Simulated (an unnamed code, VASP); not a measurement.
# Cross-check of SrMn2As2 between VASP and the unnamed code, part 2 of 2

Wanted: the spread between two codes on one cell, functional and k mesh.

VASP 6.6.1 and the unnamed code.

So far: The structure; VASP: single point, HSE06.

## Step 3: unnamed code: single point, HSE06

Level of this step: the unnamed code beside VASP: Kohn-Sham DFT, plane waves, HSE06 (unnamed code).

The unnamed code runs on its default PAW (the set named soft_2) files.

The same cell, functional, mesh and smearing now go to the unnamed code, which takes its cutoff from its data sets.

Contents of input.yaml:

```yaml
crystal:
  lattice:
    - [4.0763099881, 0.0, 0.0]
    - [-2.0381549941, 3.5301880034, 0.0]
    - [0.0, 0.0, 7.351467]
  atoms:
    - { symbol: Sr, position: [0.0, 0.0, 0.0] }
    - { symbol: As, position: [0.3333333333, 0.6666666667, 0.282043] }
    - { symbol: As, position: [0.6666666667, 0.3333333333, 0.717957] }
    - { symbol: Mn, position: [0.3333333333, 0.6666666667, 0.612317], spin: 4.0 }
    - { symbol: Mn, position: [0.6666666667, 0.3333333333, 0.387683], spin: -4.0 }
hamiltonian:
  xc: { exchange: pbe, correlation: pbe, exx: { coeff: 0.25, omega: 0.2 } }
  pseudopotentials: { kind: paw }
magnetization:
  spin_polarized: true
kpoints:
  mp_grid: { grid: [5, 5, 3] }
scf:
  occupations: { method: methfessel_paxton, width: 0.1 }
  n_extra_bands: 11
output:
  forces: true
  stress: true
  eigenvalues: true
```

Started as:

```sh
$ dft run input.yaml --threads 4 --pin off --max-ram 9216MiB --backend cpu --events-out ev --progress --plain --runs-dir out
```

Numbers of over 12 decimals in the logs are rounded to 6 here.

The program printed:

```text
Warning: output.stress: scf.convergence.dr2_threshold = 1e-7 eV (the SCF's general default) is looser than the 5e-10 eV advised for a printed stress (1e-10 eV for each atom of the cell: 5). What an SCF threshold leaves in a stress goes as its square root, and in the free energy as the threshold itself, and one threshold admits the most on a small cell: [figures from the program's tests cut] Set scf.convergence.dr2_threshold to 5e-10 eV or tighter. The threshold is an SCF's pass mark: one that does not reach it within its budget of iterations ends unconverged, or closes short of it on a stop that the run arms, and scf.convergence.dr2_threshold's page says what that costs each kind of run
Warning: output.stress: scf.exx.energy_threshold = 1e-6 eV is looser than the 5e-8 eV advised for a stress under a hybrid functional (1e-8 eV for each atom of the cell: 5). Every SCF of the exchange loop can meet its threshold on dr2 while the loop round them stops early: no threshold on dr2 bounds what that leaves in the stress. Set scf.exx.energy_threshold to 5e-8 eV or tighter. The threshold is the loop's pass mark: a loop that does not reach it within its budget of cycles ends unconverged, and scf.exx.energy_threshold's page has the law
scf.n_extra_bands = 11 over 35 filled bands (N_el = 70.0): the run solves 46 bands
Engine: dft, x86_64-unknown-linux-gnu
Pseudopotentials: kind: paw
Pseudopotential: Sr, paw, valence charge 10, recommended cutoff 420 eV (normal), Sr.paw
Pseudopotential: As, paw, valence charge 15, recommended cutoff 420 eV (normal), As.paw
Pseudopotential: Mn, paw, valence charge 15, recommended cutoff 420 eV (normal), Mn.paw
Functional definition: unnamed
  parameter a_1 = 0.25
  parameter omega_1 = 0.2/angstrom
  exchange = pbe_x + (-a_1)*pbe_x_sr(omega_1) + a_1*exact_x_sr(omega_1)
  correlation = pbe_c
Crystal: 5 atoms, lattice volume = 105.789 Å³
Basis set: ecut = 420 eV, 2053 PW (Γ), exchange–correlation on 60×60×100 points (8 copies of the dense FFT grid, shifted against one another)
Bands: 46, of which v1, the nominal top of the filled ones, is band 35 counted from 1 (34 counted from 0)
Symmetry: 6 space group operations
Space group: P3m1 (ITA 156), of the structure as read, at distance tolerance 4.7e-5 Å
Magnetic group: BNS 164.87 (UNI 1317), of the structure as read, at distance tolerance 4.7e-5 Å
k-points: 12 of 75 (time reversal used)
Non-local potential: Sr, projectors of the file, l = 0: 3, l = 1: 2, l = 2: 2
Non-local potential: As, projectors of the file, l = 0: 2, l = 1: 2, l = 2: 3, l = 3: 1
Non-local potential: Mn, projectors of the file, l = 0: 3, l = 1: 2, l = 2: 3, l = 3: 1
PAW form: soft (Blöchl's): semilocal exchange-correlation on the pseudo side does not see the compensation charge
PAW frozen core: Sr, regenerated for the run's functional, and the local potential with it (the file was generated under x = pbe(κ = 0.804, μ = 0.219515), c = pbe(β = 0.066725))
PAW frozen core: As, regenerated for the run's functional, and the local potential with it (the file was generated under x = pbe(κ = 0.804, μ = 0.219515), c = pbe(β = 0.066725))
PAW frozen core: Mn, regenerated for the run's functional, and the local potential with it (the file was generated under x = pbe(κ = 0.804, μ = 0.219515), c = pbe(β = 0.066725))
PAW one-centre angular grid: Sr, 110 points (default); XC on 64 Gauss nodes
PAW one-centre angular grid: As, 590 points (default); XC on 64 Gauss nodes
PAW one-centre angular grid: Mn, 590 points (default); XC on 64 Gauss nodes
Initial density: superposition of atomic densities (chi_scale 0.1, normalization cell, long waves kept (reshape's long-wave potential 0.12 eV rms))
Starting moments: Σ|m| = 8 μB on 2 of 5 sites
Starting magnetic order: antiferromagnet; an inversion exchanges its spin sublattices: spin-degenerate at every k-point
Initial wavefunctions: pseudopotential atomic-orbital guess
Functional: x = pbe(κ = 0.804, μ = 0.219515), c = pbe(β = 0.066725), warm-up for x = pbe(κ = 0.804, μ = 0.219515) + 0.25 (exact − pbe) at short range (hse, ω = 0.2 Å⁻¹), c = pbe(β = 0.066725)
iter 1 solved again at ethr=1.01e-2 eV; its pass at ethr=1.00e-1 eV (dr2=7.06e0 eV) is discarded
SCF iter   1: F=—  HF=-21057.798280 eV  |F-HF|=—  |Δ(HF+E_count)|=         —  Δρ=4.47e-2 (↑4.47e-2 ↓4.47e-2)  dr2=6.98e0  dr2_m=4.90e-1  M=0.000 μB ∫|m|=7.195 μB  β_m=0.30  ethr=1.01e-2  ⟨swp⟩=3.0  Hψ=5644  notcnv=0
preconditioner: auto → none  [insulator: Δε(μ)=0.085 eV  Ē_g=9.396 eV  σ=0.100 eV  W_gap=0.64  n_scr=34 (ndim 8)  ℏωp=20.4 eV  f_vac=0.000  D(μ)=2.72/eV (n_scr^D=22)]
SCF iter   2: F=—  HF=-21057.315731 eV  |F-HF|=—  |Δ(HF+E_count)|=   4.83e-1  S|Δr|=    0.00e0  Δρ=3.60e-2 (↑3.60e-2 ↓3.60e-2)  dr2=5.94e0  dr2_m=3.37e-1  M=0.000 μB ∫|m|=7.654 μB  β_m=0.30  ethr=9.97e-3  ⟨swp⟩=4.7  Hψ=3048  notcnv=0  defer=4
SCF iter   3: F=—  HF=-21056.996320 eV  |F-HF|=—  |Δ(HF+E_count)|=   3.19e-1  S|Δr|=    0.00e0  Δρ=2.06e-2 (↑2.06e-2 ↓2.06e-2)  dr2=2.16e0  dr2_m=1.64e-1  M=-0.000 μB ∫|m|=7.354 μB  β_m=0.30  ethr=8.49e-3  ⟨swp⟩=4.9  Hψ=2854  notcnv=0
iter 4 solved again at ethr=1.63e-4 eV; its pass at ethr=3.09e-3 eV (dr2=1.14e-1 eV) is discarded
[...]
SCF iter   5: F=—  HF=-21061.511431 eV  |F-HF|=—  |Δ(HF+E_count)|=   1.29e-8  S|Δr|=    0.00e0  Δρ=9.22e-7 (↑9.02e-7 ↓9.22e-7)  dr2=1.07e-9  dr2_m=6.73e-10  M=-0.000 μB ∫|m|=9.227 μB  β_m=0.63  ethr=1.32e-11  ⟨swp⟩=4.1  Hψ=2398  notcnv=0
SCF iter   6: F=-21061.511431 eV  HF=-21061.511431 eV  |F-HF|=2.55e-11  |Δ(HF+E_count)|=  5.46e-11  S|Δr|=    0.00e0  Δρ=1.25e-7 (↑1.25e-7 ↓1.13e-7)  dr2=4.08e-11  dr2_m=6.38e-12  M=-0.000 μB ∫|m|=9.227 μB  ethr=1.93e-12 (applied; sched 1.42e-12)  ⟨swp⟩=4.4  Hψ=2506  notcnv=0
SCF 5 converged in 6 iterations: F = -21061.511431 eV  dr2 = 4.08e-11
  Residual-converged pass: ⟨swp⟩=3.1  Hψ=2610  notcnv=0  max |occ|·‖R‖ = 2.7e-7 eV (tolerance 2.7e-7 eV)  dr2=4.25e-11  dr2_m=6.23e-12  dr2_onsite=7.47e-12  max |Δocc| = 1.2e-13
hybrid outer 4: dexx = +1.609e-6 eV, tail = 2.10e-7 eV, Δε = 2.68e-4 eV (about 6.15e-5 eV left of the loop's levels), ΔF = 1.64e-3 eV/Å (tail 2.07e-3)
Exchange kernel: α = 0.2500, screened, ω = 0.2000 Å⁻¹, Wigner–Seitz truncation, v(0) = 1128.6367 eV·Å³, q-mesh 5×5×3, nearest image of the exchange supercell L = 20.38 Å, pair-density grid 20×20×32, without the augmentation charges, whose exchange is taken in its separable form by FFT convolution over the k-point mesh (sized by the pseudopotential files, 24×24×50 at the most), smooth part of the exact exchange by density-matrix convolution
Frozen-core exchange: fock
SCF iter   1: F=—  HF=-21061.511432 eV  |F-HF|=—  |Δ(HF+E_count)|=         —  Δρ=2.49e-6 (↑2.46e-6 ↓2.49e-6)  dr2=1.36e-8  dr2_m=5.16e-9  M=-0.000 μB ∫|m|=9.227 μB  β_m=0.30  ethr=1.50e-9  ⟨swp⟩=8.2  Hψ=3628  notcnv=0
SCF iter   2: F=—  HF=-21061.511432 eV  |F-HF|=—  |Δ(HF+E_count)|=   2.34e-8  S|Δr|=    0.00e0  Δρ=2.48e-6 (↑2.48e-6 ↓2.47e-6)  dr2=2.59e-9  dr2_m=5.66e-9  M=-0.000 μB ∫|m|=9.227 μB  β_m=0.37  ethr=1.67e-11  ⟨swp⟩=5.8  Hψ=3106  notcnv=0
SCF iter   3: F=—  HF=-21061.511432 eV  |F-HF|=—  |Δ(HF+E_count)|=   1.45e-9  S|Δr|=    0.00e0  Δρ=1.87e-6 (↑1.87e-6 ↓1.87e-6)  dr2=3.49e-10  dr2_m=3.29e-9  M=0.000 μB ∫|m|=9.227 μB  β_m=0.67  ethr=3.25e-12  ⟨swp⟩=5.2  Hψ=2699  notcnv=0  defer=3
SCF iter   4: F=—  HF=-21061.511432 eV  |F-HF|=—  |Δ(HF+E_count)|=  8.62e-10  S|Δr|=    0.00e0  Δρ=3.96e-7 (↑3.96e-7 ↓3.78e-7)  dr2=8.29e-10  dr2_m=7.34e-11  M=-0.000 μB ∫|m|=9.227 μB  β_m=0.63  ethr=2.00e-12 (applied; sched 1.00e-12)  ⟨swp⟩=4.6  Hψ=2674  notcnv=0
SCF iter   5: F=-21061.511432 eV  HF=-21061.511432 eV  |F-HF|=2.91e-11  |Δ(HF+E_count)|=  2.15e-10  S|Δr|=    0.00e0  Δρ=1.26e-7 (↑1.15e-7 ↓1.26e-7)  dr2=4.56e-11  dr2_m=7.71e-12  M=-0.000 μB ∫|m|=9.227 μB  ethr=1.70e-12 (applied; sched 1.00e-12)  ⟨swp⟩=4.0  Hψ=2231  notcnv=0
SCF 6 converged in 5 iterations: F = -21061.511432 eV  dr2 = 4.56e-11
  Residual-converged pass: ⟨swp⟩=3.1  Hψ=2415  notcnv=0  max |occ|·‖R‖ = 2.6e-7 eV (tolerance 2.7e-7 eV)  dr2=5.08e-11  dr2_m=7.61e-12  dr2_onsite=7.58e-12  max |Δocc| = 9.1e-15
hybrid outer 5: dexx = +7.280e-8 eV, tail = 9.59e-9 eV, Δε = 1.16e-4 eV (about 3.52e-5 eV left of the loop's levels), ΔF = 2.76e-4 eV/Å (tail 4.40e-4)
this state was not tested for a lower state beside it, because the functional holds exact exchange (a hybrid, or Hartree-Fock), whose exchange loop this test does not read (fock_operator); the stability check (scf.self_checks: high) cannot read this state: a pseudopotential is PAW: the check reads norm-conserving sets alone
hybrid SCF converged: 5 outer / 32 inner (+22 warm-up), last move |dexx| = 7.28e-8 eV, tail = 9.59e-9 eV
Magnetization: -0.0000 μB (35.0000 up, 35.0000 down)
Absolute magnetization: 9.2313 μB (∫|ρ↑−ρ↓|, with the PAW one-centre terms)
Spin contamination: 4.7304 ħ² per cell (⟨S²⟩ above its minimum at these occupations)
Per-site moments (μB) at R_I (Å): [(-4.473265774992809e-9, 1.293822), (0.00299002, 1.001549), (-0.00298998, 1.001549), (4.044916, 1.001549), (-4.044916, 1.001549)]
Free energy (F): -21061.511432 eV
Frozen-core exchange: fock
Harris-Foulkes:  -21061.511432 eV  (|F-HF|=2.91e-11)
Internal energy: -21061.511507 eV  (E = F + TS)
E sigma→0 (E₀):  -21061.511451 eV
Entropy (-TS):   0.000076 eV (0.015 meV/atom)
Fermi energy:    11.487543 eV
Step filling:    the computed levels leave a gap of 0.4859 eV = 4.9 smearing widths at the electron count; against every level under it full and every level over it empty, smearing changes F+E_penalty+E_count by +6.05e-3 meV and its σ→0 estimate by -0.013 meV
--- Per-component energies (eV) ---
  E_band       = -1285.776128
  E_kinetic    = 1059.634110
  E_local      = -10022.803919  (includes V_loc(G=0)·N_el)
  E_nonlocal   = -639.645251
  E_hartree    = 4657.305865
  E_xc         = -448.367095
  E_vxc        = -487.562398  (∫ρ·V_xc dr)
  E_exx        = -280.172476  (= α·E_x^exact, valence–valence)
  E_paw        = -8811.005306  (= ΣΔE_a)
  E_vpaw       = 50.334581  (= ΣTr[D̂ρ^β])
  E_aug_tail   = -0.000002  (compensation charges beyond the density's cutoff)
  E_ewald      = -6574.171872
  E_core_change = -2.285563  (= ΣΔE_core)
  E_smearing   = 0.000076  (= −TS)
  E_closure    = 0.000000  (closes the sum)
  Σ components = -21061.511432   (vs F -21061.511432, Δ=0.00e0)
--- Forces (eV/Å), atoms counted from 1 ---
  atom   1  Sr    -0.00000000     0.00000000     0.00000001
  atom   2  As    -0.00000000    -0.00000000    -1.44322343
  atom   3  As     0.00000000     0.00000000     1.44322344
  atom   4  Mn    -0.00000000    -0.00000000     0.29132037
  atom   5  Mn     0.00000000     0.00000000    -0.29132069
  max |Σ_I F_I| component: 2.96e-7 eV/Å
--- Stress (GPa, compression-positive) ---
       11.550434       0.000000      -0.000000
        0.000000      11.550434       0.000000
       -0.000000       0.000000       7.024496
  P = ⅓ Tr σ = 10.0418 GPa (100.418 kbar)
--- Band table (eV; the first three rows and the last of 24) ---
  k-point 0 ↑: bands = [... 31 lower, 8.8329, 10.0078, 11.2574, 11.2574, 12.8169, 13.3891, 13.3891, 13.8553, ... 7 higher]
  k-point 1 ↑: bands = [... 31 lower, 8.8985, 9.0311, 11.0938, 11.0938, 13.0117, 13.4721, 13.4721, 14.4924, ... 7 higher]
  k-point 2 ↑: bands = [... 31 lower, 8.7743, 9.2505, 9.8218, 10.4627, 12.3574, 13.6134, 13.6588, 14.1680, ... 7 higher]
  k-point 11 ↓: bands = [... 31 lower, 7.5746, 8.1559, 8.6330, 9.0599, 12.5432, 12.9748, 13.3101, 14.0859, ... 7 higher]
```

Run time: 92 s. Hardware: 4 threads of AMD EPYC 9R14 (Zen 4), shared host; peak memory 2.2 GiB; 5.5 min of CPU time.

In the SCF lines HF is the Harris–Foulkes energy and dr2 the Hartree energy of the density residual, in eV; the loop may stop once dr2 is under the threshold and the program's other checks hold. Hψ counts applications of the Hamiltonian.

The run ends at a pressure of 10.04 GPa, with forces up to 1.4 eV/Å.

## Step 4: Differences

Known differences besides the PAW data sets themselves: exact exchange at q = 0 is treated differently, which shows on coarse meshes; VASP keeps PBE cores, the unnamed code makes them for the functional; the data sets hold 70 valence electrons in the unnamed code (default PAW (the set named soft_2) files) and 46 in VASP; the cutoff is 420 eV in the unnamed code and 400 eV in VASP; VASP takes a coarser grid for exact exchange (PRECFOCK = Fast); site moments are counted in spheres of each program's own size. Total energies have different zeros and are not compared.

The two programs side by side:

| quantity | unnamed code | VASP | difference |
| --- | --- | --- | --- |
| gap on the k mesh (eV) | 0.486 | 0.489 | -0.003 |
| moment on Mn4 (μB) | 4.04 | 4.20 | -0.16 |
| moment on Mn5 (μB) | -4.04 | -4.20 | +0.16 |

Forces (eV/Å; atoms numbered as in POSCAR):

| atom | unnamed code x, y, z | VASP x, y, z |
| --- | --- | --- |
| Sr1 | 0.000, 0.000, 0.000 | 0.000, 0.000, 0.000 |
| As2 | 0.000, 0.000, -1.443 | 0.000, 0.000, -1.442 |
| As3 | 0.000, 0.000, 1.443 | 0.000, 0.000, 1.442 |
| Mn4 | 0.000, 0.000, 0.291 | 0.000, 0.000, 0.303 |
| Mn5 | 0.000, 0.000, -0.291 | 0.000, 0.000, -0.303 |

The forces differ by 4.3 meV/Å r.m.s., which is 0.8 % of the r.m.s. force of 0.54 eV/Å (both taken over all components).

## Step 5: What came out

```
r.m.s. force difference (single point, HSE06) : 0.79 % of the r.m.s. force
```

**Reading.** The r.m.s. force difference is 0.79 % of the r.m.s. force (single point, HSE06), within the 3 % picked in this series as the mark of a large difference. How closely two codes agree says nothing of how well the functional describes the real material.

[Lines on the potential files, build, host, timing and source positions are cut from VASP's logs without a mark.]

[Logs are printed without paths, hosts, clocks, repeated set-up lines and the standing remarks that a program may print on its own settings, such as how far it seeks lower states.]

[Hosts, paths, dates, database ids (printed as entryN), source tags and the programs' standing remarks are cut or masked in the printed files.]
